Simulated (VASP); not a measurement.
Wanted: the native input for a VASP 6.6.1 run.

* Task: single point
* Functional: PBE
* Potentials or basis: VASP PAW PBE potentials, release 64 (Y_sv, Ga_d, Mg)
* Cutoff: 520 eV
* k mesh: 2 × 2 × 2
* Occupations: methfessel-paxton, width 0.15 eV
* Spin: no spin polarisation
* Dipole correction: no
* Further INCAR settings: ALGO = Normal; EDIFF = 1e-07; NBANDS = 91

The structure of Y6Mg5Ga6 (a cell with a defect) lies in POSCAR:

```
Y6Mg5Ga6
1.0
    3.6091468300      6.2512256800      0.0000000000
   -3.6091480000      6.2512263500      0.0000000000
    0.0000000000      0.0000000000      8.7794500000
Y Ga Mg
6 6 5
Direct
    0.5674680340      0.4316324673      0.2380624071
    0.4348268069      0.0002606686      0.2596939444
    0.0007453492      0.5645296549      0.2359823224
    0.5674905865      0.4316467076      0.7607528945
    0.4348446019      0.0002241572      0.7391187375
    0.0007077923      0.5645452961      0.7628286510
    0.3384213318      0.3143720559     -0.0006084664
    0.6502876051      0.6868600148     -0.0005788518
   -0.0064081634     -0.0005499920      0.2573985842
    0.3321054690      0.3360265084      0.4994208065
    0.6707322023      0.6582683785      0.4993927866
   -0.0064044971     -0.0005526984      0.7414163757
    0.7610177227      0.0039479404     -0.0005938869
    0.2116369965     -0.1204663829     -0.0005904698
    0.2445726162      0.7487222697      0.4994077078
    0.7616562084     -0.0066220365      0.4994071383
   -0.0024680878      0.2444167733      0.4994056575
```

The input as run:

INCAR

```
SYSTEM = Y6Mg5Ga6
ALGO = Normal ; EDIFF = 1E-7
ENCUT = 520 ; GGA = PE
ISIF = 2 ; ISMEAR = 1
LASPH = .True. ; LCHARG = .True.
LELF = .True. ; LREAL = .False.
LVHAR = .True. ; LWAVE = .False.
NBANDS = 91 ; NELM = 100
PREC = Accurate ; SIGMA = 0.15
```

KPOINTS

```
k-points
0
Gamma
  2 2 2
  0 0 0
```

Potentials or basis: VASP PAW PBE potentials, release 64 (Y_sv, Ga_d, Mg).

Command:

```sh
$ cat potpaw_PBE.64/Y_sv/POTCAR potpaw_PBE.64/Ga_d/POTCAR potpaw_PBE.64/Mg/POTCAR > POTCAR
$ mpirun -np 1 vasp_std > vasp.out
```

It gave:

```
Pressure               : 1.4 GPa
Largest force          : 0.545 eV/Å
Band gap on the k mesh : none (metal or under the smearing width)
```

Caveat: the k mesh is coarse (spacing up to 0.50 Å⁻¹), so the values aren't converged.

It took 7.8 min on 1 thread of Intel(R) Xeon(R) 6975P-C (Granite Rapids) (shared host), peak memory 0.62 GiB.
